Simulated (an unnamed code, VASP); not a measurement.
**Bi2Se3 (Paraguanajuatite) in two plane-wave programs**

Aim: how closely do two programs agree when they are given the same cell, functional and k mesh? The cell is taken from a series of runs on this material, whose earlier steps may have relaxed, scaled, displaced or heated it; both programs get it as it stands.

Method: plane waves, with VASP 6.6.1 beside it; HF with an exact-exchange share of 1, in the unnamed code.

### Step 1. The starting structure

It takes space group R-3m (No. 166, trigonal). Conventional cell: a = 4.143 Å, b = 4.143 Å, c = 28.636 Å, α = 90.00°, β = 90.00°, γ = 120.00°. Nearest to Bi lie 6 Se at 2.85 to 3.07 Å. Se has 6 Bi at 3.07 Å nearest. Nearest to Se lie 3 Bi at 2.85 Å. Farther neighbours and most contacts between anions are not listed.

Coordinates:

```cif
data_structure
_symmetry_space_group_name_H-M 'P 1'
_symmetry_Int_Tables_number 1
_cell_length_a 9.8405
_cell_length_b 9.8405
_cell_length_c 9.8405
_cell_angle_alpha 24.304
_cell_angle_beta 24.304
_cell_angle_gamma 24.304
_cell_volume 141.89
loop_
_atom_site_label
_atom_site_type_symbol
_atom_site_fract_x
_atom_site_fract_y
_atom_site_fract_z
_atom_site_occupancy
Bi1 Bi 0.40080 0.40080 0.40080 1
Bi2 Bi 0.59920 0.59920 0.59920 1
Se3 Se 0.00000 0.00000 0.00000 1
Se4 Se 0.21170 0.21170 0.21170 1
Se5 Se 0.78830 0.78830 0.78830 1
```

### Step 2. VASP: single point, HF with an exact-exchange share of 1

A single point takes one fixed geometry, so differences don't come from the geometry; what else differs is listed under the comparison.

Lines of VASP's logs that name or quote its potential files are left out.

The run reads the wave functions of an earlier VASP run, which isn't shown here.

INCAR reads:

```
SYSTEM = Bi2Se3
PREC = Accurate
ENCUT = 400
EDIFF = 1E-06
NELM = 100
ISMEAR = 0
SIGMA = 0.01
LREAL = .FALSE.
ALGO = Normal
LHFCALC = .TRUE.
AEXX = 1
GGA = PE
ALDAC = 0
AGGAC = 0
LASPH = .TRUE.
NBANDS = 30
PRECFOCK = Fast
LORBIT = 11
LWAVE = .FALSE.
LCHARG = .FALSE.
KPAR = 8
NCORE = 2
ISIF = 2
```

POSCAR reads:

```
Bi2Se3
1.0
    2.0715000000      1.1959810826      9.5453333333
   -2.0715000000      1.1959810826      9.5453333333
    0.0000000000     -2.3919621653      9.5453333333
Bi Se
2 3
Direct
    0.4008000000      0.4008000000      0.4008000000
    0.5992000000      0.5992000000      0.5992000000
    0.0000000000      0.0000000000      0.0000000000
    0.2117000000      0.2117000000      0.2117000000
    0.7883000000      0.7883000000      0.7883000000
```

KPOINTS reads:

```
Automatic mesh
0
Gamma
4 4 4
0 0 0
```

PAW data sets: Bi_d and Se (PBE family, release 64).

Started as:

```bash
$ mpirun -np 16 vasp_std
```

Numbers of over 12 decimals in the logs are rounded to 6 here.

Output:

```text
[banner, memory and clock lines left out]
running   16 mpi-ranks, on    1 nodes
 distrk:  each k-point on    2 cores,    8 groups
 distr:  one band on    2 cores,    1 groups

 POSCAR found type information on POSCAR BiSe
 POSCAR found :  2 types and       5 ions
 LDA part: xc-table for (Slater+PW92), standard interpolation
 found WAVECAR, reading the header
 POSCAR, INCAR and KPOINTS ok, starting setup
 FFT: planning ... GRIDC
 FFT: planning ... GRID_SOFT
 FFT: planning ... GRID
 reading WAVECAR
 the WAVECAR file was read successfully
 initial charge from wavefunction
 entering main loop
       N       E                     dE             d eps       ncg     rms          rms(c)
DAV:   1    -0.423315860416E+02   -0.42332E+02   -0.11166E+01   780   0.283E+01    0.111E+01
DAV:   2    -0.432961090885E+02   -0.96452E+00   -0.21389E+00   834   0.112E+01    0.108E+01
DAV:   3    -0.433247325970E+02   -0.28624E-01   -0.38874E-01   838   0.472E+00    0.736E+00
DAV:   4    -0.432366696354E+02    0.88063E-01   -0.98500E-02   840   0.232E+00    0.449E+00
DAV:   5    -0.432105374968E+02    0.26132E-01   -0.67432E-02   914   0.154E+00    0.259E+00
DAV:   6    -0.432216021494E+02   -0.11065E-01   -0.42180E-02   816   0.126E+00    0.143E+00
DAV:   7    -0.432271445705E+02   -0.55424E-02   -0.14544E-02   810   0.889E-01    0.780E-01
DAV:   8    -0.432229623375E+02    0.41822E-02   -0.44788E-03   816   0.653E-01    0.404E-01
DAV:   9    -0.432200023938E+02    0.29599E-02   -0.54426E-03   880   0.548E-01    0.168E-01
DAV:  10    -0.432209557169E+02   -0.95332E-03   -0.58366E-03   898   0.395E-01    0.106E-01
DAV:  11    -0.432222039124E+02   -0.12482E-02   -0.26521E-03   810   0.256E-01    0.151E-01
DAV:  12    -0.432220372137E+02    0.16670E-03   -0.45343E-04   824   0.176E-01    0.115E-01
DAV:  13    -0.432215412914E+02    0.49592E-03   -0.25453E-04   910   0.172E-01    0.643E-02
DAV:  14    -0.432215135438E+02    0.27748E-04   -0.59181E-04   902   0.155E-01    0.410E-02
DAV:  15    -0.432217194776E+02   -0.20593E-03   -0.50409E-04   816   0.110E-01    0.443E-02
DAV:  16    -0.432217765768E+02   -0.57099E-04   -0.13812E-04   816   0.684E-02    0.411E-02
DAV:  17    -0.432217087924E+02    0.67784E-04   -0.16328E-05   816   0.548E-02    0.246E-02
DAV:  18    -0.432216736026E+02    0.35190E-04   -0.39897E-05   816   0.569E-02    0.114E-02
DAV:  19    -0.432216933965E+02   -0.19794E-04   -0.69638E-05   730   0.472E-02    0.102E-02
DAV:  20    -0.432217135981E+02   -0.20202E-04   -0.39727E-05   712   0.316E-02    0.108E-02
DAV:  21    -0.432217099864E+02    0.36117E-05   -0.53296E-06   706   0.188E-02    0.954E-03
DAV:  22    -0.432217015748E+02    0.84116E-05   -0.23293E-06   638   0.193E-02    0.540E-03
DAV:  23    -0.432217010978E+02    0.47697E-06   -0.72457E-06   718   0.193E-02
   1 F= -.43221701E+02 E0= -.43221701E+02  d E =-.733753E-14
```

OUTCAR, selected parts (step 2):

```text
ion  position               nearest neighbor table
   1  0.401  0.401  0.401-   5 2.85   5 2.85   5 2.85   3 3.07   3 3.07   3 3.07
   2  0.599  0.599  0.599-   4 2.85   4 2.85   4 2.85   3 3.07   3 3.07   3 3.07
   3  0.000  0.000  0.000-   2 3.07   2 3.07   1 3.07   1 3.07   2 3.07   1 3.07
   4  0.212  0.212  0.212-   2 2.85   2 2.85   2 2.85
   5  0.788  0.788  0.788-   1 2.85   1 2.85   1 2.85

  LATTYP: Found a trigonal (rhomboedric) cell.
 ALAT       =     9.8404710987
 COS(alpha) =     0.9113725833

 Subroutine GETGRP returns: Found 12 space group operations
 (whereof 12 operations were pure point group operations)

The static configuration has the point symmetry D_3d.

 Found     13 irreducible k-points:

   k-points           NKPTS =     13   k-points in BZ     NKDIM =     64   number of bands    NBANDS=     30

   dimension x,y,z NGX =    64 NGY =   64 NGZ =   64
   dimension x,y,z NGXF=   128 NGYF=  128 NGZF=  128

   ENCUT  =  400.0 eV  29.40 Ry    5.42 a.u.  16.05 16.05 16.05*2*pi/ulx,y,z

   NELECT =      48.0000    total number of electrons

 k-points in reciprocal lattice and weights: Automatic mesh
   0.00000000  0.00000000  0.00000000       0.016
   0.25000000  0.00000000 -0.00000000       0.094
   0.50000000  0.00000000 -0.00000000       0.047
   0.25000000  0.25000000 -0.00000000       0.094
   0.50000000  0.25000000 -0.00000000       0.188
  -0.25000000  0.25000000  0.00000000       0.094
   0.50000000  0.50000000 -0.00000000       0.047
   0.25000000  0.25000000  0.25000000       0.031
   0.50000000  0.25000000  0.25000000       0.094
  -0.25000000  0.25000000  0.25000000       0.094
   0.50000000  0.50000000  0.25000000       0.094
  -0.25000000  0.50000000  0.25000000       0.094
   0.50000000  0.50000000  0.50000000       0.016

  exchange ACFDT corr.  =         0.00000000  see jH, gK, PRB 81, 115126

 average (electrostatic) potential at core
       1 -79.8823       2 -79.8823       3 -35.1063       4 -35.4435       5 -35.4435

 E-fermi :   3.5390

 k-point     1 :       0.0000    0.0000    0.0000
  band No.  band energies     occupation
    ...
     20       0.5076      2.00000
     21       0.5349      2.00000
     22       1.2320      2.00000
     23       1.2320      2.00000
     24       3.4908      2.00000
     25       8.8826      0.00000
     26       9.9312      0.00000
     27       9.9312      0.00000
     28      11.0179      0.00000
     29      11.7947      0.00000
    ...

 k-point     2 :       0.2500    0.0000   -0.0000
  band No.  band energies     occupation
    ...
     20      -0.1356      2.00000
     21       1.1454      2.00000
     22       1.2116      2.00000
     23       1.5716      2.00000
     24       2.7536      2.00000
     25       9.8846      0.00000
     26      10.7888      0.00000
     27      10.9509      0.00000
     28      11.8270      0.00000
     29      12.3163      0.00000
    ...

 k-point     3 :       0.5000    0.0000   -0.0000
  band No.  band energies     occupation
    ...
     20      -1.0803      2.00000
     21      -0.8214      2.00000
     22       0.1977      2.00000
     23       1.2181      2.00000
     24       2.6979      2.00000
     25       9.4630      0.00000
     26      10.5778      0.00000
     27      12.0467      0.00000
     28      12.2440      0.00000
     29      13.1043      0.00000
    ...

  Total        3.8073511      3.8073511      3.5428600      0.0000000     -0.0000000      0.0000000
  in kB       42.9914323     42.9914323     40.0048807      0.0000000     -0.0000000      0.0000000
  external PRESSURE =      41.9959151 kB  Pullay stress =       0.0000000 kB

  energy-cutoff  :      400.00
  volume of cell :      141.89
      direct lattice vectors                 reciprocal lattice vectors
     2.071500000  1.195981083  9.545333333     0.241370987  0.139355604  0.034921078
    -2.071500000  1.195981083  9.545333333    -0.241370987  0.139355604  0.034921078
     0.000000000 -2.391962165  9.545333333     0.000000000 -0.278711209  0.034921078

 POSITION                                       TOTAL-FORCE (eV/Angst)
 -----------------------------------------------------------------------------------
      0.00000     -0.00000     11.47731         0.000000     -0.000000      0.653656
      0.00000     -0.00000     17.15869         0.000000      0.000000     -0.653656
      0.00000      0.00000      0.00000         0.000000      0.000000      0.000000
      0.00000     -0.00000      6.06224         0.000000     -0.000000      0.882939
      0.00000     -0.00000     22.57376         0.000000      0.000000     -0.882939
 -----------------------------------------------------------------------------------
    total drift:                               -0.000000      0.000000     -0.000003

  FREE ENERGIE OF THE ION-ELECTRON SYSTEM (eV)
  ---------------------------------------------------
  free  energy   TOTEN  =       -43.2217010978 eV

  energy  without entropy=      -43.2217010978  energy(sigma->0) =      -43.22170110

 total charge
# of ion       s       p       d       tot
------------------------------------------
    1        1.820   0.879   9.980  12.679
    2        1.820   0.879   9.980  12.679
    3        1.503   2.580   0.014   4.098
    4        1.531   2.459   0.024   4.015
    5        1.531   2.459   0.024   4.015
--------------------------------------------------
tot          8.205   9.256  20.023  37.484

[... 3 further parts left out ...]
```

The run ends at a pressure of 4.20 GPa, with forces up to 0.88 eV/Å.

(Part 1 of 2 ends here.)

[Lines on the potential files, build, host, timing and source positions are cut from VASP's logs without a mark.]

[Logs are printed without paths, hosts, clocks, repeated set-up lines and the standing remarks that a program may print on its own settings, such as how far it seeks lower states.]

[Hosts, paths, dates, database ids (printed as entryN), source tags and the programs' standing remarks are cut or masked in the printed files.]

[VASP runs that did not converge can be left out without a line of their own.]
